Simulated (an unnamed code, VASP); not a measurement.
# Cross-check of TaC between VASP and the unnamed code, part 2 of 3

Wanted: the spread between two codes on one cell, functional and k mesh. The cell is taken from a series of runs on this material, whose earlier steps may have relaxed, scaled, displaced or heated it; both programs get it as it stands.

VASP 6.6.1 and the unnamed code.

So far: Set-up; the unnamed code: zone-centre phonons, LDA, pair 1.

**3. VASP: zone-centre phonons, LDA, pair 1**

Level of this step: LDA; plane waves and PAW (C, Ta_pv) (VASP).

The same cell, functional (in two slightly different forms), mesh and smearing now go to VASP, with its own data sets.

Lines of VASP's logs that name or quote its potential files are left out.

INCAR

```
SYSTEM = TaC
PREC = Accurate
ENCUT = 600
EDIFF = 1E-08
NELM = 120
ISMEAR = 1
SIGMA = 0.2
LREAL = .FALSE.
ALGO = Normal
GGA = CA
NBANDS = 13
LASPH = .TRUE.
LORBIT = 11
LWAVE = .FALSE.
LCHARG = .FALSE.
ISIF = 2
IBRION = 8
GGA_COMPAT = .FALSE.
KPAR = 2
```

POSCAR

```
TaC
1.0
    0.0000000000      2.1406778467      2.2269429216
    2.1406778467      0.0000000000      2.2269429216
    2.1406778467      2.1406778467      0.0000000000
C Ta
1 1
Direct
    0.5000000000      0.5000000000      0.5000000000
    0.0000000000      0.0000000000      0.0000000000
```

KPOINTS

```
Automatic mesh
0
Gamma
16 16 16
0 0 0
```

PAW data sets: C and Ta_pv (LDA family, release 64).

Command:

```
mpirun -np 2 vasp_std
```

Numbers of over 12 decimals in the logs are rounded to 6 here.

The log of the run:

```text
[banner, memory and clock lines left out]
running    2 mpi-ranks, on    1 nodes
 distrk:  each k-point on    1 cores,    2 groups
 distr:  one band on    1 cores,    1 groups

 POSCAR found type information on POSCAR C Ta
 POSCAR found :  2 types and       2 ions
 LDA part: xc-table for (Slater(with rela. corr.)+CA(PZ))
 , standard interpolation
 POSCAR, INCAR and KPOINTS ok, starting setup
 FFT: planning ... GRIDC
 FFT: planning ... GRID_SOFT
 FFT: planning ... GRID
 WAVECAR not read
 entering main loop
       N       E                     dE             d eps       ncg     rms          rms(c)
DAV:   1     0.869683699396E+02    0.86968E+02   -0.86910E+03  9082   0.127E+03
DAV:   2    -0.247052246738E+02   -0.11167E+03   -0.10690E+03 10684   0.321E+02
DAV:   3    -0.276446105778E+02   -0.29394E+01   -0.29078E+01 11320   0.466E+01
DAV:   4    -0.276664055905E+02   -0.21795E-01   -0.21768E-01  9964   0.425E+00
DAV:   5    -0.276665543208E+02   -0.14873E-03   -0.14872E-03 11168   0.321E-01    0.285E+01
DAV:   6    -0.242241050577E+02    0.34424E+01   -0.89664E+00 10527   0.273E+01    0.108E+01
DAV:   7    -0.241893273539E+02    0.34778E-01   -0.45822E-01 10779   0.529E+00    0.676E+00
DAV:   8    -0.241579539550E+02    0.31373E-01   -0.86420E-02 10759   0.204E+00    0.108E+00
DAV:   9    -0.241532543599E+02    0.46996E-02   -0.12490E-02 10644   0.715E-01    0.126E-01
DAV:  10    -0.241532310671E+02    0.23293E-04   -0.62183E-04 10833   0.301E-01    0.376E-02
DAV:  11    -0.241532069546E+02    0.24112E-04   -0.64961E-05 11078   0.738E-02    0.899E-03
DAV:  12    -0.241532068029E+02    0.15171E-06   -0.44194E-06 10759   0.196E-02    0.407E-03
DAV:  13    -0.241532067231E+02    0.79779E-07   -0.20270E-07 10869   0.311E-03    0.205E-03
DAV:  14    -0.241532067210E+02    0.21014E-08   -0.99372E-09  7205   0.110E-03
   1 F= -.24153207E+02 E0= -.24152946E+02  d E =-.783050E-03
 Linear response reoptimize wavefunctions to high precision
DAV:   1    -0.241532067207E+02    0.27489E-09   -0.17197E-09  9242   0.392E-04
DAV:   2    -0.241532067208E+02   -0.28422E-10   -0.15564E-10  5577   0.109E-04
 Linear response DOF=           4
 Linear response progress:
  Degree of freedom:   1/  4
       N       E                     dE             d eps       ncg     rms          rms(c)
RMM:   1    -0.128861050955E+00   -0.12886E+00    0.95302E-03 35134   0.232E+00
RMM:   2    -0.121927016176E+00    0.69340E-02   -0.39813E-03 27829   0.446E-01    0.177E-01
RMM:   3    -0.122138960053E+00   -0.21194E-03   -0.11335E-03 24716   0.212E-01    0.819E-02
RMM:   4    -0.123087844480E+00   -0.94888E-03   -0.57653E-04 25993   0.146E-01    0.173E-02
RMM:   5    -0.123129794923E+00   -0.41950E-04   -0.22508E-05 28898   0.370E-02    0.406E-03
RMM:   6    -0.123147792554E+00   -0.17998E-04   -0.18412E-06 30002   0.822E-03    0.145E-03
RMM:   7    -0.123138908857E+00    0.88837E-05   -0.17907E-07 29755   0.232E-03    0.232E-04
RMM:   8    -0.123141531174E+00   -0.26223E-05   -0.35201E-08 30297   0.783E-04    0.113E-04
RMM:   9    -0.123140375603E+00    0.11556E-05   -0.14461E-08 29838   0.294E-04    0.142E-05
RMM:  10    -0.123140318094E+00    0.57509E-07   -0.25306E-08 33174   0.938E-05    0.660E-06
RMM:  11    -0.123140350632E+00   -0.32538E-07   -0.87718E-09 31772   0.338E-05    0.191E-06
RMM:  12    -0.123140368809E+00   -0.18176E-07   -0.84968E-10 30814   0.164E-05    0.536E-07
RMM:  13    -0.123140371244E+00   -0.24357E-08   -0.80450E-10 21130   0.927E-06    0.371E-07
 first order change of Fermi-energy   0.32808E-04
 force on displaced ion       1 direction 1 : -19.295   0.000   0.000
 Linear response progress:
  Degree of freedom:   2/  4
       N       E                     dE             d eps       ncg     rms          rms(c)
RMM:   1    -0.123698847142E+00   -0.12370E+00    0.33482E-02 19965   0.214E+00
RMM:   2    -0.119660359961E+00    0.40385E-02   -0.31519E-03 15579   0.392E-01    0.164E-01
RMM:   3    -0.119888062692E+00   -0.22770E-03   -0.91470E-04 13599   0.190E-01    0.758E-02
RMM:   4    -0.120780802251E+00   -0.89274E-03   -0.51585E-04 14173   0.137E-01    0.153E-02
RMM:   5    -0.120794593816E+00   -0.13792E-04   -0.18379E-05 16328   0.324E-02    0.352E-03
RMM:   6    -0.120803672167E+00   -0.90784E-05   -0.14617E-06 16643   0.719E-03    0.986E-04
RMM:   7    -0.120794734673E+00    0.89375E-05   -0.16421E-07 16532   0.207E-03    0.218E-04
RMM:   8    -0.120796591359E+00   -0.18567E-05   -0.35264E-08 17045   0.692E-04    0.998E-05
RMM:   9    -0.120795573545E+00    0.10178E-05   -0.23618E-10 16408   0.264E-04    0.142E-05
RMM:  10    -0.120795431936E+00    0.14161E-06    0.14431E-09 18408   0.896E-05    0.764E-06
RMM:  11    -0.120795514844E+00   -0.82909E-07    0.77403E-09 16786   0.333E-05    0.161E-06
RMM:  12    -0.120795531931E+00   -0.17086E-07    0.12262E-09 17284   0.146E-05    0.647E-07
RMM:  13    -0.120795531832E+00    0.98493E-10   -0.11327E-09 11505   0.759E-06    0.218E-07
 first order change of Fermi-energy   0.13280E-03
 force on displaced ion       1 direction 3 :   0.000   0.000 -11.226
 Linear response progress:
  Degree of freedom:   3/  4
       N       E                     dE             d eps       ncg     rms          rms(c)
RMM:   1    -0.134739560609E+00   -0.13474E+00    0.10964E+01 16633   0.259E+01
RMM:   2    -0.165096868435E+00   -0.30357E-01   -0.27803E-02 25626   0.156E+00    0.132E-01
RMM:   3    -0.164046502562E+00    0.10504E-02   -0.14357E-03 29423   0.272E-01    0.650E-02
RMM:   4    -0.163313129569E+00    0.73337E-03   -0.25324E-04 31573   0.119E-01    0.219E-02
RMM:   5    -0.163118574902E+00    0.19455E-03   -0.24424E-05 32251   0.298E-02    0.452E-03
RMM:   6    -0.163106607621E+00    0.11967E-04   -0.57328E-06 31865   0.973E-03    0.107E-03
RMM:   7    -0.163102213125E+00    0.43945E-05   -0.24054E-06 33279   0.319E-03    0.363E-04
RMM:   8    -0.163103874978E+00   -0.16619E-05    0.12991E-08 33305   0.138E-03    0.104E-04
RMM:   9    -0.163104840230E+00   -0.96525E-06    0.15427E-08 31659   0.655E-04    0.470E-05
RMM:  10    -0.163105306086E+00   -0.46586E-06   -0.34717E-09 32342   0.355E-04    0.207E-05
RMM:  11    -0.163105553395E+00   -0.24731E-06    0.23339E-08 33300   0.194E-04    0.352E-06
RMM:  12    -0.163105551784E+00    0.16113E-08    0.26942E-08 33788   0.107E-04    0.204E-06
 first order change of Fermi-energy   0.89340E-04
 force on displaced ion       2 direction 1 : -19.295   0.000   0.000
 Linear response progress:
  Degree of freedom:   4/  4
       N       E                     dE             d eps       ncg     rms          rms(c)
RMM:   1    -0.140836502665E+00   -0.14084E+00    0.10477E+01  9497   0.252E+01
RMM:   2    -0.169521680078E+00   -0.28685E-01   -0.28203E-02 14324   0.157E+00    0.103E-01
RMM:   3    -0.168693312496E+00    0.82837E-03   -0.12884E-03 16531   0.250E-01    0.514E-02
RMM:   4    -0.168075367271E+00    0.61795E-03   -0.18243E-04 17674   0.949E-02    0.192E-02
RMM:   5    -0.167861844587E+00    0.21352E-03   -0.19263E-05 17835   0.252E-02    0.309E-03
RMM:   6    -0.167869284886E+00   -0.74403E-05   -0.29094E-06 17507   0.869E-03    0.919E-04
RMM:   7    -0.167869112911E+00    0.17198E-06   -0.22931E-06 18501   0.290E-03    0.337E-04
RMM:   8    -0.167869717675E+00   -0.60476E-06   -0.49073E-07 18114   0.120E-03    0.109E-04
RMM:   9    -0.167870705513E+00   -0.98784E-06   -0.59558E-07 18010   0.531E-04    0.418E-05
RMM:  10    -0.167871122373E+00   -0.41686E-06   -0.29053E-07 17865   0.276E-04    0.155E-05
RMM:  11    -0.167871222937E+00   -0.10056E-06   -0.13897E-07 18917   0.146E-04    0.733E-06
RMM:  12    -0.167871306868E+00   -0.83931E-07   -0.93409E-08 18786   0.802E-05    0.933E-07
RMM:  13    -0.167871326775E+00   -0.19907E-07   -0.58134E-08 18398   0.472E-05    0.471E-07
RMM:  14    -0.167871333258E+00   -0.64831E-08   -0.36238E-08 16120   0.299E-05    0.272E-07
 first order change of Fermi-energy  -0.20903E-04
 force on displaced ion       2 direction 3 :   0.000   0.000 -11.229
 Linear response finished
```

From OUTCAR (step 3):

```text
ion  position               nearest neighbor table
   1  0.500  0.500  0.500-   2 2.14   2 2.14   2 2.14   2 2.14   2 2.23   2 2.23
   2  0.000  0.000  0.000-   1 2.14   1 2.14   1 2.14   1 2.14   1 2.23   1 2.23

  LATTYP: Found a body centered tetragonal cell.
 ALAT       =     3.0273756435
 C/A-ratio  =     1.4712035663

 Subroutine GETGRP returns: Found 16 space group operations
 (whereof 16 operations were pure point group operations)

The static configuration has the point symmetry D_4h.

 Found    349 irreducible k-points:

   k-points           NKPTS =    349   k-points in BZ     NKDIM =    349   number of bands    NBANDS=     13

   dimension x,y,z NGX =    28 NGY =   28 NGZ =   24
   dimension x,y,z NGXF=    56 NGYF=   56 NGZF=   48

   ENCUT  =  600.0 eV  44.10 Ry    6.64 a.u.   6.17  6.17  6.05*2*pi/ulx,y,z

   NELECT =      15.0000    total number of electrons

 k-points in reciprocal lattice and weights: Automatic mesh
   0.00000000  0.00000000  0.00000000       0.000
   0.06250000  0.00000000  0.00000000       0.002
   0.12500000  0.00000000  0.00000000       0.002
   0.18750000  0.00000000  0.00000000       0.002
   0.25000000  0.00000000  0.00000000       0.002
   0.31250000  0.00000000  0.00000000       0.002
   0.37500000  0.00000000  0.00000000       0.002
   0.43750000  0.00000000  0.00000000       0.002
   0.50000000  0.00000000  0.00000000       0.001
[...]
-0.31250000  0.18750000  0.50000000       0.001
  -0.25000000  0.25000000  0.50000000       0.000

 average (electrostatic) potential at core
       1 -50.0519       2 -34.4894

  Total        4.5077707      4.5077707      0.2382974      0.0000000      0.0000000     -0.0000000
  in kB      353.8593609    353.8593609     18.7063106      0.0000000      0.0000000     -0.0000000
  external PRESSURE =     242.1416775 kB  Pullay stress =       0.0000000 kB

  energy-cutoff  :      600.00
  volume of cell :       20.41
      direct lattice vectors                 reciprocal lattice vectors
     0.000000000  2.140677847  2.226942922    -0.233570876  0.233570876  0.224523042
     2.140677847  0.000000000  2.226942922     0.233570876 -0.233570876  0.224523042
     2.140677847  2.140677847  0.000000000     0.233570876  0.233570876 -0.224523042

 POSITION                                       TOTAL-FORCE (eV/Angst)
 -----------------------------------------------------------------------------------
      2.14068      2.14068      2.22694         0.000000     -0.000000      0.000000
      0.00000      0.00000      0.00000        -0.000000      0.000000     -0.000000
 -----------------------------------------------------------------------------------
    total drift:                                0.000000      0.000000      0.000000

 Eigenvectors and eigenvalues of the dynamical matrix
 ----------------------------------------------------

   1 f  =   20.461821 THz   128.565415 2PiTHz  682.532892 cm-1    84.623255 meV
             X         Y         Z           dx          dy          dz
      2.140678  2.140678  2.226943    -0.968377    0.000000    0.000000
      0.000000  0.000000  0.000000     0.249491    0.000000    0.000000

   2 f  =   20.461821 THz   128.565415 2PiTHz  682.532892 cm-1    84.623255 meV
             X         Y         Z           dx          dy          dz
      2.140678  2.140678  2.226943     0.000000   -0.968377   -0.000000
      0.000000  0.000000  0.000000     0.000000    0.249491    0.000000

   3 f  =   15.607535 THz    98.065033 2PiTHz  520.611319 cm-1    64.547548 meV
             X         Y         Z           dx          dy          dz
      2.140678  2.140678  2.226943     0.000000    0.000000   -0.968370
      0.000000  0.000000  0.000000     0.000000    0.000000    0.249517

   4 f/i=    0.000022 THz     0.000137 2PiTHz    0.000729 cm-1     0.000090 meV
             X         Y         Z           dx          dy          dz
      2.140678  2.140678  2.226943     0.000000   -0.249491    0.000000
      0.000000  0.000000  0.000000     0.000000   -0.968377    0.000000

   5 f/i=    0.000022 THz     0.000137 2PiTHz    0.000729 cm-1     0.000090 meV
             X         Y         Z           dx          dy          dz
      2.140678  2.140678  2.226943    -0.249491    0.000000    0.000000
      0.000000  0.000000  0.000000    -0.968377    0.000000    0.000000

   6 f/i=    0.000406 THz     0.002553 2PiTHz    0.013555 cm-1     0.001681 meV
             X         Y         Z           dx          dy          dz
      2.140678  2.140678  2.226943     0.000000    0.000000    0.249517
      0.000000  0.000000  0.000000     0.000000    0.000000    0.968370

 ELASTIC MODULI CONTR FROM IONIC RELAXATION (kBar)
 Direction    XX          YY          ZZ          XY          YZ          ZX
 --------------------------------------------------------------------------------
 XX           0.0000      0.0000      0.0000      0.0000      0.0000      0.0000
 YY           0.0000      0.0000      0.0000      0.0000      0.0000      0.0000
 ZZ           0.0000      0.0000      0.0000      0.0000      0.0000      0.0000
 XY           0.0000      0.0000      0.0000      0.0000      0.0000      0.0000
 YZ           0.0000      0.0000      0.0000      0.0000      0.0000      0.0000
 ZX           0.0000      0.0000      0.0000      0.0000      0.0000      0.0000
 --------------------------------------------------------------------------------
```

This run has no spin polarisation. Its electron count is odd, so without a moment it is a metal by construction.

**4. Side by side**

Known differences besides the potentials themselves: the two LDA forms differ slightly; the data sets hold 17 valence electrons in the unnamed code (on its PAW soft_1 files) and 15 in VASP; the cutoff is 420 eV in the unnamed code and 600 eV in VASP; VASP's log shows a relativistic correction to its local exchange, the unnamed code's none. Total energies have different zeros and are not compared.

Both answers:

```
                  quantity  unnamed  VASP  difference
     optical mode 1 (cm⁻¹)   519.1  520.6     -0.28 %
optical mode 2 to 3 (cm⁻¹)   680.1  682.5     -0.36 %
```

Modes are paired by rising frequency, not by their patterns, so a pair may set unlike modes beside each other; they are those without the splitting of longitudinal modes.

[end of part 2 of 3]

[Lines on the potential files, build, host, timing and source positions are cut from VASP's logs without a mark.]

[Logs are printed without paths, hosts, clocks, repeated set-up lines and the standing remarks that a program may print on its own settings, such as how far it seeks lower states.]

[Hosts, paths, dates, database ids (printed as entryN), source tags and the programs' standing remarks are cut or masked in the printed files.]

[VASP runs that did not converge can be left out without a line of their own.]
